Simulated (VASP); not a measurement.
# A VASP study of GaS (PBEsol + D3(BJ)): structure first, properties next, part 3 of 7

How well does PBEsol + D3(BJ) reproduce what experiment finds for GaS? The cell is relaxed first, and properties follow on it. The start is a cell from a database of measured crystal structures.

VASP 6.6.1, plane waves and PAW; the level of theory is named at each step.

So far. Step 3 (Second relaxation): It ends with a largest force of 0.008 eV/Å and a pressure of -0.05 GPa. The volume moved by under 0.01 %: the run met its threshold at the first step. Step 4 (Single point with fields (PBEsol + D3(BJ))): In this run the pressure is -0.03 GPa, small enough to go on. The relaxed cell has a = 3.532, c = 14.994 Å (conventional setting).

## 5. Band structure (PBEsol + D3(BJ))

Level of this step: PBEsol with D3(BJ); plane waves and PAW (Ga_d, S) (VASP).

Levels along the symmetry lines show where the bands peak and cross; KPOINTS_OPT computes them in the converged potential.

Contents of INCAR:

```
SYSTEM = GaS
PREC = Accurate
ENCUT = 400
EDIFF = 1E-06
NELM = 100
ISMEAR = 0
SIGMA = 0.05
LREAL = .FALSE.
ALGO = Normal
GGA = PS
IVDW = 12
NBANDS = 59
LORBIT = 11
LWAVE = .FALSE.
LCHARG = .FALSE.
KPAR = 4
```

Contents of POSCAR:

```
GaS
1.0
    3.5318761398      0.0000000000      0.0000000000
   -1.7659380699      3.0586944601      0.0000000000
    0.0000000000      0.0000000000     14.9942721555
Ga S
4 4
Direct
    0.3333333333      0.6666666667      0.1694662633
    0.6666666667      0.3333333333      0.6694662633
    0.3333333333      0.6666666667      0.3305337367
    0.6666666667      0.3333333333      0.8305337367
    0.3333333333      0.6666666667      0.5967427434
    0.6666666667      0.3333333333      0.0967427434
    0.3333333333      0.6666666667      0.9032572566
    0.6666666667      0.3333333333      0.4032572566
```

Contents of KPOINTS:

```
Automatic mesh
0
Gamma
6 6 2
0 0 0
```

Contents of KPOINTS_OPT:

```
Line mode
12
Line-mode
Reciprocal
  0.00000000   0.00000000   0.00000000 GAMMA
  0.50000000   0.00000000   0.00000000 M

  0.50000000   0.00000000   0.00000000 M
  0.33333333   0.33333333   0.00000000 K

  0.33333333   0.33333333   0.00000000 K
  0.00000000   0.00000000   0.00000000 GAMMA

  0.00000000   0.00000000   0.00000000 GAMMA
  0.00000000   0.00000000   0.50000000 A

  0.00000000   0.00000000   0.50000000 A
  0.50000000   0.00000000   0.50000000 L

  0.50000000   0.00000000   0.50000000 L
  0.33333333   0.33333333   0.50000000 H

  0.33333333   0.33333333   0.50000000 H
  0.00000000   0.00000000   0.50000000 A

  0.50000000   0.00000000   0.50000000 L
  0.50000000   0.00000000   0.00000000 M

  0.33333333   0.33333333   0.00000000 K
  0.33333333   0.33333333   0.50000000 H
```

PAW data sets: Ga_d and S (PBE family, release 64).

Command:

```
$ mpirun -np 4 vasp_std
```

Log:

```text
[... set-up lines as in an earlier step ...]
 entering main loop
       N       E                     dE             d eps       ncg     rms          rms(c)
DAV:   1     0.688739948995E+03    0.68874E+03   -0.27471E+04  1884   0.167E+03
DAV:   2     0.914487595003E+02   -0.59729E+03   -0.54533E+03  1732   0.486E+02
DAV:   3    -0.283852616944E+02   -0.11983E+03   -0.11541E+03  1992   0.152E+02
DAV:   4    -0.366857367393E+02   -0.83005E+01   -0.82038E+01  2037   0.420E+01
DAV:   5    -0.370408684253E+02   -0.35513E+00   -0.35461E+00  2416   0.836E+00    0.135E+01
DAV:   6    -0.362009350455E+02    0.83993E+00   -0.10095E+00  2533   0.152E+01    0.876E+00
DAV:   7    -0.360950894719E+02    0.10585E+00   -0.84314E-01  2120   0.481E+00    0.112E+00
DAV:   8    -0.360848479769E+02    0.10241E-01   -0.18080E-01  2162   0.346E+00    0.132E+00
DAV:   9    -0.360857210015E+02   -0.87302E-03   -0.20482E-02  2120   0.767E-01    0.261E-01
DAV:  10    -0.360850802407E+02    0.64076E-03   -0.20958E-03  2205   0.270E-01    0.229E-01
DAV:  11    -0.360851672496E+02   -0.87009E-04   -0.72585E-04  2000   0.108E-01    0.703E-02
DAV:  12    -0.360851899670E+02   -0.22717E-04   -0.65359E-05  2437   0.391E-02    0.203E-02
DAV:  13    -0.360851981617E+02   -0.81947E-05   -0.12723E-05  1928   0.333E-02    0.632E-03
DAV:  14    -0.360851983520E+02   -0.19021E-06   -0.47998E-06  1933   0.211E-02
   1 F= -.38141317E+02 E0= -.38141317E+02  d E =-.776889E-14
 Start KPOINTS_OPT (optional k-point list driver)
k-point batch [1-14\108]
       N       E                     dE             ncg
DAV:   1     0.386218921758E+04   -0.13008E+05     1907
DAV:   2    -0.457625853333E+04   -0.84384E+04     1700
DAV:   3    -0.626860812513E+04   -0.16923E+04     2032
DAV:   4    -0.638531586420E+04   -0.11671E+03     2024
DAV:   5    -0.638987552032E+04   -0.45597E+01     2344
DAV:   6    -0.639006722484E+04   -0.19170E+00     2223
DAV:   7    -0.639006958525E+04   -0.23604E-02     2384
DAV:   8    -0.639006964082E+04   -0.55565E-04     2208
DAV:   9    -0.639006964141E+04   -0.59883E-06     1544
[...]
k-point batch [99-108\108]
       N       E                     dE             ncg
DAV:   1     0.118719911471E+05   -0.22759E+05     1382
DAV:   2     0.602369019096E+04   -0.58483E+04     1220
DAV:   3     0.489710467931E+04   -0.11266E+04     1384
DAV:   4     0.482531122041E+04   -0.71793E+02     1487
DAV:   5     0.482240833830E+04   -0.29029E+01     1656
DAV:   6     0.482225257191E+04   -0.15577E+00     1696
DAV:   7     0.482225111275E+04   -0.14592E-02     1664
DAV:   8     0.482225107730E+04   -0.35455E-04     1712
DAV:   9     0.482225107703E+04   -0.27018E-06     1088
```

Wall time 61 s (4 MPI ranks of Intel Xeon 6975P-C (Granite Rapids), shared host); peak memory 1.2 GiB.

Parts of OUTCAR (step 5):

```text
   k-points           NKPTS =     14   k-points in BZ     NKDIM =     14   number of bands    NBANDS=     59

   NELECT =      76.0000    total number of electrons

 E-fermi :   4.8340

 k-point     1 :       0.0000    0.0000    0.0000
  band No.  band energies     occupation
    ...
     34       3.0156      2.00000
     35       3.0156      2.00000
     36       3.1202      2.00000
     37       3.1202      2.00000
     38       4.5858      2.00000
     39       6.3381      0.00000
     40       7.0872      0.00000
     41       7.3718      0.00000
     42       7.6823      0.00000
     43       9.1074      0.00000
    ...

 Edisp (eV)   -2.05612

  Total      -0.02017    -0.02017     0.02464     0.00000     0.00000     0.00000
  in kB      -0.19955    -0.19955     0.24371     0.00000     0.00000     0.00000
  external pressure =       -0.05 kB  Pullay stress =        0.00 kB

 POSITION                                       TOTAL-FORCE (eV/Angst)
 -----------------------------------------------------------------------------------
     -0.00000      2.03913      2.54102        -0.000000     -0.000000     -0.001039
      1.76594      1.01956     10.03816         0.000000      0.000000     -0.001039
     -0.00000      2.03913      4.95611        -0.000000     -0.000000      0.001039
      1.76594      1.01956     12.45325         0.000000     -0.000000      0.001039
     -0.00000      2.03913      8.94772         0.000000      0.000000     -0.007158
      1.76594      1.01956      1.45059         0.000000     -0.000000     -0.007158
     -0.00000      2.03913     13.54369        -0.000000      0.000000      0.007158
      1.76594      1.01956      6.04655         0.000000      0.000000      0.007158
 -----------------------------------------------------------------------------------
    total drift:                               -0.000000      0.000000      0.000000

  FREE ENERGIE OF THE ION-ELECTRON SYSTEM (eV)
  ---------------------------------------------------
  free  energy   TOTEN  =       -38.1413167354 eV

  energy  without entropy=      -38.1413167354  energy(sigma->0) =      -38.14131674

[... 9 parts as in an earlier step ...]

[... 7 further parts left out ...]
```

Spin-orbit coupling is off here; it would split degenerate levels.

This step gave:

```yaml
scf_cycles: 14
bands: 59
fermi_energy: 4.834 eV
pressure: -0.005180 GPa
least_gap_on_mesh_and_path: 1.284 eV
least_direct_gap_on_mesh_and_path: 1.752 eV
```

The electronic bands at the labelled points (eV, zero at the valence-band top; v1 is the highest filled band, c1 the lowest empty one):

```
          point     v4     v3     v2     v1    c1    c2    c3    c4
              Γ  -1.57  -1.47  -1.47   0.00  1.75  2.50  2.79  3.10
0.45 of the way  -2.24  -2.06  -1.25  -0.58  2.33  2.81  2.89  3.01
              M  -2.69  -2.59  -2.54  -1.82  1.28  1.52  1.91  2.40
0.45 of the way  -3.01  -2.52  -2.42  -1.81  1.95  2.05  2.30  3.17
              K  -2.60  -2.60  -2.17  -2.17  1.34  2.05  3.26  3.26
0.45 of the way  -3.01  -2.33  -1.15  -1.14  2.64  2.97  3.10  3.51
              Γ  -1.57  -1.47  -1.47   0.00  1.75  2.50  2.79  3.10
0.55 of the way  -1.48  -1.48  -1.42  -0.32  1.97  2.43  2.82  3.02
              A  -1.50  -1.50  -0.86  -0.86  2.25  2.25  2.90  2.90
0.55 of the way  -2.29  -2.29  -0.99  -0.99  2.17  2.17  2.76  2.76
              L  -2.77  -2.77  -2.18  -2.18  1.55  1.55  1.97  1.97
0.55 of the way  -2.69  -2.69  -2.05  -2.05  1.99  1.99  2.77  2.77
              H  -2.90  -2.90  -1.98  -1.98  1.63  1.63  3.04  3.04
0.55 of the way  -2.65  -2.65  -0.89  -0.89  2.98  2.98  3.36  3.36
              A  -1.50  -1.50  -0.86  -0.86  2.25  2.25  2.90  2.90
      jump to L  -2.77  -2.77  -2.18  -2.18  1.55  1.55  1.97  1.97
0.45 of the way  -2.71  -2.63  -2.44  -1.94  1.36  1.69  1.78  2.25
              M  -2.69  -2.59  -2.54  -1.82  1.28  1.52  1.91  2.40
      jump to K  -2.60  -2.60  -2.17  -2.17  1.34  2.05  3.26  3.26
0.45 of the way  -2.73  -2.73  -2.07  -2.07  1.40  1.93  3.15  3.15
              H  -2.90  -2.90  -1.98  -1.98  1.63  1.63  3.04  3.04
```

Of the projections kept (Ga, S), the largest for each band there; the rest of the weight can lie on other orbitals:

```
point      v4       v3       v2       v1       c1       c2       c3       c4
    Γ  S 0.81   S 0.83   S 0.83   S 0.73  Ga 0.53   S 0.52  Ga 0.68  Ga 0.70
    M  S 0.75  Ga 0.59   S 0.83  Ga 0.55  Ga 0.56  Ga 0.75  Ga 0.57  Ga 0.67
    K  S 0.84   S 0.84  Ga 0.65  Ga 0.65  Ga 0.65  Ga 0.52  Ga 0.67  Ga 0.67
    Γ  S 0.81   S 0.83   S 0.83   S 0.73  Ga 0.53   S 0.52  Ga 0.68  Ga 0.70
    A  S 0.82   S 0.82   S 0.67   S 0.67   S 0.52   S 0.52  Ga 0.70  Ga 0.70
    L  S 0.74   S 0.74  Ga 0.56  Ga 0.56  Ga 0.59  Ga 0.59  Ga 0.68  Ga 0.68
```

The path finds the gap of the mesh within 0.02 eV, so the mesh comes close to both band edges.

## 6. Total and projected DOS (PBEsol + D3(BJ))

A density of states needs more k-points than a total energy; ISMEAR = -5 takes tetrahedra, and LORBIT projects the states on the PAW spheres. The mesh is finer than in the run before.

Changes to INCAR since step 5:

```diff
@@ -5,3 +5,3 @@
 NELM = 100
-ISMEAR = 0
+ISMEAR = -5
 SIGMA = 0.05
@@ -16 +16,2 @@
 KPAR = 4
+NEDOS = 2001
```

POSCAR is that of step 5.

Contents of KPOINTS:

```
Automatic mesh
0
Gamma
9 9 2
0 0 0
```

Command:

```
$ mpirun -np 4 vasp_std
```

Log:

```text
[... set-up lines as in an earlier step ...]
 entering main loop
       N       E                     dE             d eps       ncg     rms          rms(c)
DAV:   1     0.683100301054E+03    0.68310E+03   -0.27863E+04  3323   0.167E+03
DAV:   2     0.908114922916E+02   -0.59229E+03   -0.54139E+03  2968   0.492E+02
DAV:   3    -0.283699893003E+02   -0.11918E+03   -0.11513E+03  3400   0.152E+02
DAV:   4    -0.367188625029E+02   -0.83489E+01   -0.82582E+01  3512   0.424E+01
DAV:   5    -0.370523877228E+02   -0.33353E+00   -0.33307E+00  4112   0.820E+00    0.136E+01
DAV:   6    -0.362174927866E+02    0.83489E+00   -0.10023E+00  4359   0.152E+01    0.880E+00
DAV:   7    -0.361115858384E+02    0.10591E+00   -0.83633E-01  3548   0.480E+00    0.112E+00
DAV:   8    -0.361018863356E+02    0.96995E-02   -0.18261E-01  3697   0.348E+00    0.130E+00
DAV:   9    -0.361026994724E+02   -0.81314E-03   -0.20140E-02  3551   0.776E-01    0.276E-01
DAV:  10    -0.361021158416E+02    0.58363E-03   -0.22676E-03  3824   0.273E-01    0.210E-01
DAV:  11    -0.361022119126E+02   -0.96071E-04   -0.72140E-04  3381   0.108E-01    0.468E-02
DAV:  12    -0.361022284227E+02   -0.16510E-04   -0.66871E-05  4211   0.376E-02    0.251E-02
DAV:  13    -0.361022362667E+02   -0.78440E-05   -0.15158E-05  3397   0.372E-02    0.604E-03
DAV:  14    -0.361022360296E+02    0.23716E-06   -0.51556E-06  3345   0.233E-02
   1 F= -.38158354E+02 E0= -.38158354E+02  d E =0.000000E+00
```

Wall time 29 s (4 MPI ranks); peak memory 1.2 GiB; 1.9 min of CPU time.

From OUTCAR (step 6):

```text
   k-points           NKPTS =     24   k-points in BZ     NKDIM =     24   number of bands    NBANDS=     59

   NELECT =      76.0000    total number of electrons

 E-fermi :   4.5904

 k-point     1 :       0.0000    0.0000    0.0000
  band No.  band energies     occupation
    ...
     34       3.0125      2.00000
     35       3.0125      2.00000
     36       3.1169      2.00000
     37       3.1169      2.00000
     38       4.5837      2.00000
     39       6.3368      0.00000
     40       7.0861      0.00000
     41       7.3709      0.00000
     42       7.6815      0.00000
     43       9.1069      0.00000
    ...

 Edisp (eV)   -2.05612

  Total      -0.08609    -0.08609     0.05199     0.00000     0.00000     0.00000
  in kB      -0.85155    -0.85155     0.51426     0.00000     0.00000     0.00000
  external pressure =       -0.40 kB  Pullay stress =        0.00 kB

 POSITION                                       TOTAL-FORCE (eV/Angst)
 -----------------------------------------------------------------------------------
     -0.00000      2.03913      2.54102         0.000000     -0.000000      0.000892
      1.76594      1.01956     10.03816         0.000000      0.000000      0.000892
     -0.00000      2.03913      4.95611        -0.000000     -0.000000     -0.000892
      1.76594      1.01956     12.45325        -0.000000      0.000000     -0.000892
     -0.00000      2.03913      8.94772         0.000000      0.000000     -0.008574
      1.76594      1.01956      1.45059        -0.000000      0.000000     -0.008574
     -0.00000      2.03913     13.54369         0.000000      0.000000      0.008574
      1.76594      1.01956      6.04655        -0.000000     -0.000000      0.008574
 -----------------------------------------------------------------------------------
    total drift:                               -0.000000      0.000000      0.000000

  FREE ENERGIE OF THE ION-ELECTRON SYSTEM (eV)
  ---------------------------------------------------
  free  energy   TOTEN  =       -38.1583544130 eV

  energy  without entropy=      -38.1583544130  energy(sigma->0) =      -38.15835441

[... 7 parts as in an earlier step ...]

[... 9 further parts left out ...]
```

Numbers from this step:

```yaml
irreducible_k_points: 24
free_energy_toten: -38.16 eV
fermi_energy: 4.590 eV
pressure: -0.03963 GPa
conduction_bottom_at_k: 0.4444, 0, 0
gap_on_the_k_mesh: 1.295 eV
least_direct_gap_on_the_k_mesh: 1.753 eV
```

The density of states has structure finer than the step of the table below, so its rows give means over 1 eV, whole bins alone (the curve runs from -12.0 to 4.17 eV). Peaks (eV: height): total -6.9: 8.71, -4.6: 6.28, -2.6: 8.95, 3.0: 6.26; S p -6.8: 1.50, -4.6: 1.91, -2.7: 3.94, 3.0: 1.24; Ga p -4.6: 0.763, -3.2: 0.875, -2.6: 1.03, -2.0: 0.881; Ga s -7.6: 2.64, -6.9: 2.74, 3.0: 1.87; Ga d -6.9: 0.0976, -2.7: 0.238, 2.1: 0.265.

States under -12.0 eV and over 4.2 eV are left out. The density of states by energy, zero at the valence-band top; means over each step; values in states/eV/cell:

```
energy (eV)   total      S p     Ga p     Ga s     Ga d      S s
         -9       0        0        0        0        0        0
         -8    1.34    0.227   0.0194    0.559   0.0134   0.0339
         -7    4.28    0.740    0.187     1.38   0.0469    0.277
         -6    1.16    0.304   0.0595    0.287   0.0202   0.0631
         -5    2.82    0.841    0.288    0.271   0.0475   0.0948
         -4    4.57     1.58    0.564    0.179   0.0944   0.0799
         -3    7.13     3.00    0.822    0.126    0.180   0.0731
         -2    4.78     1.94    0.711    0.164    0.137   0.0299
         -1    1.86    0.683    0.339   0.0838   0.0461   0.0102
          0   0.151   0.0666   0.0214  0.00438  0.00479  0.00118
          1  0.0503  0.00656  0.00563  0.00218  0.00348  0.00196
          2    3.34    0.524    0.327    0.392    0.186   0.0882
          3    4.60    0.860    0.359     1.21    0.111    0.176
```

The gap on this mesh is 1.29 eV. In the top eV of the valence band the largest shares in the PAW spheres are S p 41 % and Ga p 16 %; in the lowest eV of the conduction band, S p 15 %, Ga p 10 % and Ga s 10 %. The rest lies in smaller channels or between the spheres.

(Part 3 of 7 ends here.)

[Lines on the potential files, build, host, timing and source positions are cut from VASP's logs without a mark.]

[Logs are printed without paths, hosts, clocks, repeated set-up lines and the standing remarks that a program may print on its own settings, such as how far it seeks lower states.]

[Hosts, paths, dates, database ids (printed as entryN), source tags and the programs' standing remarks are cut or masked in the printed files.]

[A measured line is paired with the nearest computed mode of its activity, which favours agreement.]

[In band tables of VASP the shares of atoms and orbitals are scaled to a sum of 1 inside the atoms' spheres.]
